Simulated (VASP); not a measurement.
# CaZn (P-6m2) in VASP: single point with r2SCAN

Aim: the single point of CaZn with r2SCAN.

Program: VASP 6.6.1. These are calculated values, not measurements. Logs are shortened: lines on timing, memory, paths and dates and some standing lists are left out, and cuts for length are marked.

## (1) The cell of the first run

It takes space group P-6m2 (No. 187, hexagonal). Conventional cell: a = 3.918 Å, b = 3.918 Å, c = 4.331 Å, α = 90.00°, β = 90.00°, γ = 120.00°. Ca (site symmetry -6m2) has 6 Zn at 3.13 Å and 6 Ca at 3.92 Å within 4.1 Å. Within 4.1 Å of Zn (site symmetry -6m2) lie 6 Ca at 3.13 Å and 6 Zn at 3.92 Å.

## (2) Single point, r2SCAN

File POSCAR:

```
CaZn
1.0
    3.9181702110      0.0000000000      0.0000000000
   -1.9590851055      3.3932349391      0.0000000000
    0.0000000000      0.0000000000      4.3306280000
Ca Zn
1 1
Direct
    0.0000000000      0.0000000000      0.0000000000
    0.6666666700      0.3333333300      0.5000000000
```

File INCAR.step1:

```
ALGO = Normal
EDIFF = 1E-5
ENCUT = 550
GGA = PE
GGA_COMPAT = False
ISMEAR = 0
LASPH = True
LCHARG = False
LREAL = False
LWAVE = True
NBANDS = 18
NELM = 120
PREC = Accurate
SIGMA = 0.1
```

File INCAR.step2:

```
ALGO = Normal
EDIFF = 1E-6
ENCUT = 550
GGA_COMPAT = False
ISIF = 2
ISMEAR = 0
ISTART = 1
LASPH = True
LCHARG = False
LMIXTAU = True
LREAL = False
LWAVE = False
METAGGA = R2SCAN
NBANDS = 18
NELM = 120
PREC = Accurate
SIGMA = 0.1
```

File KPOINTS:

```
k-points
0
Gamma
  6 6 4
```

Potentials or basis: VASP PAW PBE potentials, release 64 (Ca_sv, Zn).

On the command line:

```bash
$ cat potpaw_PBE.64/Ca_sv/POTCAR potpaw_PBE.64/Zn/POTCAR > POTCAR
$ cp INCAR.step1 INCAR
$ mpirun -np 1 vasp_std > vasp.out
$ cp INCAR.step2 INCAR
$ mpirun -np 1 vasp_std > vasp.out
```

OUTCAR:

```text
EDIFF = 1E-6
   ENCUT = 550
   ISIF = 2
   ISMEAR = 0
   ISTART = 1
   LASPH = True
   LREAL = False
   METAGGA = R2SCAN
   NELM = 120
   PREC = Accurate

 ion  position               nearest neighbor table
   1  0.000  0.000  0.000-
   2  0.667  0.333  0.500-

  LATTYP: Found a hexagonal cell.
 ALAT       =     3.9181702110
 C/A-ratio  =     1.1052679610

  Lattice vectors:

 A1 = (   3.9181702110,   0.0000000000,   0.0000000000)
 A2 = (  -1.9590851055,   3.3932349391,   0.0000000000)
 A3 = (   0.0000000000,   0.0000000000,   4.3306280000)

Analysis of symmetry for initial positions (statically):
=====================================================================
 Subroutine PRICEL returns:
 Original cell was already a primitive cell.

 Routine SETGRP: Setting up the symmetry group for a
 hexagonal supercell.

 Subroutine GETGRP returns: Found 12 space group operations
 (whereof 12 operations were pure point group operations)
 out of a pool of 24 trial point group operations.

The static configuration has the point symmetry D_3h.

Analysis of symmetry for dynamics (positions and initial velocities):
=====================================================================
 Subroutine PRICEL returns:
 Original cell was already a primitive cell.

 Routine SETGRP: Setting up the symmetry group for a
 hexagonal supercell.

 Subroutine GETGRP returns: Found 12 space group operations
 (whereof 12 operations were pure point group operations)
 out of a pool of 24 trial point group operations.

The dynamic configuration has the point symmetry D_3h.

 Subroutine INISYM returns: Found 12 space group operations
 (whereof 12 operations are pure point group operations),
 and found     1 'primitive' translations

----------------------------------------------------------------------------------------

                                     Primitive cell

  volume of cell :      57.5769

  direct lattice vectors                    reciprocal lattice vectors
     3.918170211  0.000000000  0.000000000     0.255221174  0.147352013  0.000000000
    -1.959085106  3.393234939  0.000000000     0.000000000  0.294704027  0.000000000
     0.000000000  0.000000000  4.330628000     0.000000000  0.000000000  0.230913392

  length of vectors
     3.918170211  3.918170211  4.330628000     0.294704027  0.294704027  0.230913392

  position of ions in fractional coordinates (direct lattice)
     0.000000000  0.000000000  0.000000000
     0.666666670  0.333333330  0.500000000

  ion indices of the primitive-cell ions
   primitive index   ion index
                 1           1
                 2           2

----------------------------------------------------------------------------------------

 KPOINTS: k-points

Automatic generation of k-mesh.
 Grid dimensions read from file:
 generate k-points for:    6    6    4

 Generating k-lattice:

  Cartesian coordinates                     Fractional coordinates (reciprocal lattice)
     0.042536862  0.024558669  0.000000000     0.166666667  0.000000000  0.000000000
     0.000000000  0.049117338  0.000000000     0.000000000  0.166666667  0.000000000
     0.000000000  0.000000000  0.057728348     0.000000000  0.000000000  0.250000000

  Length of vectors
     0.049117338  0.049117338  0.057728348

  Shift w.r.t. Gamma in fractional coordinates (k-lattice)
     0.000000000  0.000000000  0.000000000

 Subroutine IBZKPT returns following result:
 ===========================================

 Found     21 irreducible k-points:

 Following reciprocal coordinates:
            Coordinates               Weight
  0.000000  0.000000  0.000000      1.000000
  0.166667 -0.000000  0.000000      6.000000
  0.333333 -0.000000  0.000000      6.000000
  0.500000  0.000000  0.000000      3.000000
  0.166667  0.166667  0.000000      6.000000
  0.333333  0.166667  0.000000     12.000000
[... 13 lines left out ...]
  0.333333  0.166667  0.500000     12.000000
  0.333333  0.333333  0.500000      2.000000
   k-points           NKPTS =     21   k-points in BZ     NKDIM =     21   number of bands    NBANDS=     18
   number of dos      NEDOS =    301   number of ions     NIONS =      2
   total plane-waves  NPLWV =  32400
   dimension x,y,z NGX =    30 NGY =   30 NGZ =   36
   dimension x,y,z NGXF=    60 NGYF=   60 NGZF=   72
   ions per type =               1   1
   NGX,Y,Z   is equivalent  to a cutoff of  12.73, 12.73, 13.82 a.u.
   NGXF,Y,Z  is equivalent  to a cutoff of  25.46, 25.46, 27.64 a.u.
 SYSTEM =  unknown system
   PREC   = accura    normal or accurate (medium, high low for compatibility)
   ISTART =      1    job   : 0-new  1-cont  2-samecut
   ICHARG =      0    charge: 1-file 2-atom 10-const
   ISPIN  =      1    spin polarized calculation?
   LNONCOLLINEAR =      F non collinear calculations
   LSORBIT =      F    spin-orbit coupling
   LASPH  =      T    aspherical Exc in radial PAW
   ENCUT  =  550.0 eV  40.42 Ry    6.36 a.u.   7.49  7.49  8.28*2*pi/ulx,y,z
   NELM   =    120;   NELMIN=  2; NELMDL=  0     # of ELM steps
   EDIFF  = 0.1E-05   stopping-criterion for ELM
   LREAL  =      F    real-space projection
   EDIFFG = 0.1E-04   stopping-criterion for IOM
   NSW    =      0    number of steps for IOM
   IBRION =     -1    ionic relax: 0-MD 1-quasi-New 2-CG
   NFREE  =      0    steps in history (QN), initial steepest desc. (CG)
   ISIF   =      2    stress and relaxation
   ISYM   =      2    0-nonsym 1-usesym 2-fastsym
   POTIM  = 0.5000    time-step for ionic-motion
   TEBEG  =    0.0;   TEEND  =   0.0 temperature during run
   PSTRESS=    0.0 pullay stress
   NELECT =      22.0000    total number of electrons
   NUPDOWN=      -1.0000    fix difference up-down
   EMIN   =  10.00;   EMAX   =-10.00  energy-range for DOS
   EFERMI =   0.00;   METHOD = LEGACY
   ISMEAR =     0;   SIGMA  =   0.10  broadening in eV -4-tet -1-fermi 0-gaus
   EFERMI_NEDOS =   21; number of points for ismear=-14 and -15
   IALGO  =     38    algorithm
   IMIX   =      4    mixing-type and parameters
     AMIX     =   0.40;   BMIX     =  1.00
     AMIX_MAG =   1.60;   BMIX_MAG =  1.00
  volume/ion in A,a.u.               =      28.79       194.27
  Fermi-wavevector in a.u.,A,eV,Ry     =   1.187954  2.244908 19.201020  1.411235
  Thomas-Fermi vector in A             =   2.324094
   LORBIT       =      0    0 simple, 1 ext, 2 COOP (PROOUT), +10 PAW based schemes
   METAGGA = R2SCAN    functional components
   LHFCALC =     F    Hartree Fock is set to
   AEXX    =    0.0000 exact exchange contribution
   IVDW    =     0    specifies the selected vdW correction
   LEPSILON=     F    determine dielectric tensor
   LRPA    =     F    only Hartree local field effects (RPA)
 non-spin polarized calculation
 Gauss-broadening in eV      SIGMA  =   0.10
  energy-cutoff  :      550.00
  volume of cell :       57.58
 maximum number of plane-waves:      1703
 NGX is ok and might be reduce to    30
   NGX = 15   NGY = 15   NGZ = 17

 number of electron      21.9999986 magnetization

 Free energy of the ion-electron system (eV)
  ---------------------------------------------------
  ext. energy  EPLUGINS =         0.00000000
  ---------------------------------------------------
  free energy    TOTEN  =       -15.94422172 eV

  energy without entropy =      -15.93621610  energy(sigma->0) =      -15.94021891

 E-fermi :   1.7028     XC(G=0):  -9.3798

 val. band max:        1.6932043362   @ k =   0.3333   0.1667   0.5000
 cond. band min:       1.7783938906   @ k =   0.3333   0.3333   0.2500
 fundamental gap:      0.0851895545
 Fermi energy:         1.7028346647

 k-point     1 :       0.0000    0.0000    0.0000
  band No.  band energies     occupation
      1     -41.3906      2.00000
      2     -21.5222      2.00000
      3     -21.4625      2.00000
      4     -21.4625      2.00000
      5      -5.5605      2.00000
      6      -5.4922      2.00000
[... 10 lines left out ...]
     17       9.1635      0.00000
     18       9.4176      0.00000

 k-point     2 :       0.1667   -0.0000    0.0000
  band No.  band energies     occupation
      1     -41.3882      2.00000
      2     -21.5183      2.00000
      3     -21.4920      2.00000
      4     -21.4693      2.00000
      5      -5.5488      2.00000
      6      -5.5014      2.00000
[... 10 lines left out ...]
     17       7.4648      0.00000
     18       8.4851      0.00000

 k-point     3 :       0.3333   -0.0000    0.0000
  band No.  band energies     occupation
      1     -41.3834      2.00000
      2     -21.5502      2.00000
      3     -21.5104      2.00000
      4     -21.4829      2.00000
      5      -5.5488      2.00000
      6      -5.5029      2.00000
[... 10 lines left out ...]
     17       7.3612      0.00000
     18       7.9476      0.00000

 k-point     4 :       0.5000    0.0000    0.0000
  band No.  band energies     occupation
      1     -41.3810      2.00000
      2     -21.5789      2.00000
      3     -21.5065      2.00000
      4     -21.4897      2.00000
      5      -5.5602      2.00000
      6      -5.5130      2.00000
[... 312 lines left out ...]
      4     -21.4828      2.00000
      5      -5.5253      2.00000
      6      -5.5059      2.00000
[... 10 lines left out ...]
     17       7.6806      0.00000
     18       9.2652      0.00000

 k-point    20 :       0.3333    0.1667    0.5000
  band No.  band energies     occupation
      1     -41.3798      2.00000
      2     -21.5592      2.00000
      3     -21.5356      2.00000
      4     -21.5022      2.00000
      5      -5.5399      2.00000
      6      -5.5089      2.00000
[... 10 lines left out ...]
     17       7.6960      0.00000
     18       7.9985      0.00000

 k-point    21 :       0.3333    0.3333    0.5000
  band No.  band energies     occupation
      1     -41.3786      2.00000
      2     -21.5424      2.00000
      3     -21.5366      2.00000
      4     -21.5329      2.00000
      5      -5.5256      2.00000
      6      -5.5167      2.00000
[... 10 lines left out ...]
     17       7.6644      0.00000
     18       7.8202      0.00000

------------------------ aborting loop because EDIFF is reached ----------------------------------------

  FORCE on cell =-STRESS in cart. coord.  units (eV):
  Direction    XX          YY          ZZ          XY          YZ          ZX
  --------------------------------------------------------------------------------------
  -------------------------------------------------------------------------------------
  Total       -0.3246629     -0.3246629     -0.2928223      0.0000000     -0.0000000      0.0000000
  in kB       -9.0343119     -9.0343119     -8.1482918      0.0000000     -0.0000000      0.0000000
  external PRESSURE =      -8.7389718 kB  Pullay stress =       0.0000000 kB

 VOLUME and BASIS-vectors are now :
 -----------------------------------------------------------------------------
  energy-cutoff  :      550.00
  volume of cell :       57.58
      direct lattice vectors                 reciprocal lattice vectors
     3.918170211  0.000000000  0.000000000     0.255221174  0.147352013  0.000000000
    -1.959085106  3.393234939  0.000000000     0.000000000  0.294704027  0.000000000
     0.000000000  0.000000000  4.330628000     0.000000000  0.000000000  0.230913392

 POSITION                                       TOTAL-FORCE (eV/Angst)
 -----------------------------------------------------------------------------------
      0.00000      0.00000      0.00000        -0.000000      0.000000      0.000000
      1.95909      1.13108      2.16531         0.000000      0.000000      0.000000
 -----------------------------------------------------------------------------------
    total drift:                               -0.000005      0.000003      0.000000

  FREE ENERGIE OF THE ION-ELECTRON SYSTEM (eV)
  ---------------------------------------------------
  free  energy   TOTEN  =       -15.9442217189 eV

  energy  without entropy=      -15.9362161017  energy(sigma->0) =      -15.94021891
```

Wall time 96 s (1 thread of Intel Xeon 8481C, shared host); peak memory 0.19 GiB.

Results:

```
Free energy            : -15.9442 eV
Pressure               : -0.9 GPa
Band gap on the k mesh : zero (bands 11 and 12 overlap by 2.02 eV)
```

Stress tensor (GPa, compression positive):
```
-0.90  0.00  0.00
 0.00 -0.90  0.00
 0.00  0.00 -0.81
```

Levels at points of the mesh, in eV from the Fermi level:
| k point | band 9 | band 10 | band 11 | band 12 | band 13 | band 14 |
| --- | --- | --- | --- | --- | --- | --- |
| (0.00, 0.00, 0.00) | -7.18 | -6.23 | 1.29 | 2.30 | 2.72 | 2.72 |
| (0.50, 0.00, 0.00) | -7.11 | -3.59 | -1.73 | 1.63 | 1.88 | 3.91 |
| (0.00, 0.00, 0.50) | -7.19 | -4.76 | -2.72 | 3.37 | 3.37 | 3.65 |
| (0.50, 0.00, 0.50) | -7.11 | -3.00 | -0.45 | -0.43 | 1.59 | 2.28 |

Caveat: the k points lie up to 0.36 Å⁻¹ apart, too coarse for converged energies and pressures of a metal; the PAW data sets were made with another functional, which shifts forces and pressure a little.

The gap in the log of VASP goes by the Fermi energy; the results here count the filled bands.